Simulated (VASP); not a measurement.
**A VASP 6.6.1 single-point calculation on KMgH3**

INCAR

```
ENCUT = 520
EDIFF = 1E-7
LASPH = .TRUE.
ISMEAR = -5
IBRION = -1
ISIF = 2
SIGMA = 0.2
NBANDS = 15
GGA = PE
PREC = Accurate
NELM = 95
LREAL = .FALSE.
NSW = 0
LCHARG = .FALSE.
LWAVE = .FALSE.
```

KPOINTS

```
KPOINTS created by Atomic Simulation Environment
0
Gamma
6 6 6
0 0 0
```

POSCAR

```
K  Mg H
 1.0000000000000000
     3.9919940817734805   -0.0000000000000000   -0.0000000000000000
    -0.0000000000000000    3.9919940817734805    0.0000000000000000
    -0.0000000000000000    0.0000000000000000    3.9919940817734805
 K   Mg  H
   1   1   3
Cartesian
  0.0000000000000000 -0.0000000000000000  0.0000000000000000
  1.9959970408867402  1.9959970408867402  1.9959970408867402
 -0.0000000000000000  1.9959970408867402  1.9959970408867402
  1.9959970408867402  0.0000000000000000  1.9959970408867402
  1.9959970408867402  1.9959970408867402 -0.0000000000000000
```

The recommended PBE PAW datasets give the neutral cell 14 valence electrons.

Command

```
mpirun -np 1 vasp_std
```

How does this run end, and what does it give?

It converged. Results: gap between bands v and c on the k mesh 2.52 eV; least direct gap on the k mesh 4.62 eV; pressure 0.8 GPa. Band v is the last that the valence electrons fill when counted band by band, and c is the next.

OSZICAR

```
N       E                     dE             d eps       ncg     rms          rms(c)
DAV:   1     0.532627153461E+02    0.53263E+02   -0.60182E+03   600   0.834E+02
DAV:   2    -0.121359555325E+02   -0.65399E+02   -0.61524E+02   775   0.199E+02
DAV:   3    -0.150145501513E+02   -0.28786E+01   -0.28653E+01   842   0.330E+01
DAV:   4    -0.151114469043E+02   -0.96897E-01   -0.96884E-01   854   0.534E+00
DAV:   5    -0.151140045973E+02   -0.25577E-02   -0.25577E-02   879   0.634E-01    0.629E+00
DAV:   6    -0.142642238695E+02    0.84978E+00   -0.41162E-01   768   0.363E+00    0.397E+00
DAV:   7    -0.139875919520E+02    0.27663E+00   -0.63697E-01   782   0.404E+00    0.136E+00
DAV:   8    -0.139970919839E+02   -0.95000E-02   -0.47243E-02   741   0.150E+00    0.217E-01
DAV:   9    -0.139983878330E+02   -0.12958E-02   -0.28536E-03   805   0.313E-01    0.135E-01
DAV:  10    -0.139983496439E+02    0.38189E-04   -0.21985E-04   762   0.790E-02    0.245E-02
DAV:  11    -0.139983520281E+02   -0.23842E-05   -0.19757E-05   796   0.214E-02    0.576E-03
DAV:  12    -0.139983538097E+02   -0.17816E-05   -0.36571E-06   720   0.129E-02    0.270E-03
DAV:  13    -0.139983538005E+02    0.92331E-08   -0.15682E-07   830   0.230E-03
   1 F= -.13998354E+02 E0= -.13998354E+02  d E =0.000000E+00
```

Standard output (part)

```
POSCAR found type information on POSCAR K MgH
 POSCAR found :  3 types and       5 ions
 LDA part: xc-table for (Slater+PW92), standard interpolation
 POSCAR, INCAR and KPOINTS ok, starting setup
 WAVECAR not read
 entering main loop
```

On sound settings PBE gives a gap of 2.52 eV on its mesh and a pressure of 0.8 GPa for the intended cell.

Run time: the VASP run behind this (5 atoms in its input) needed 19 s (wall time) on one MPI rank of Intel Xeon Platinum 8488C. The host was shared with other jobs, which can slow a run.
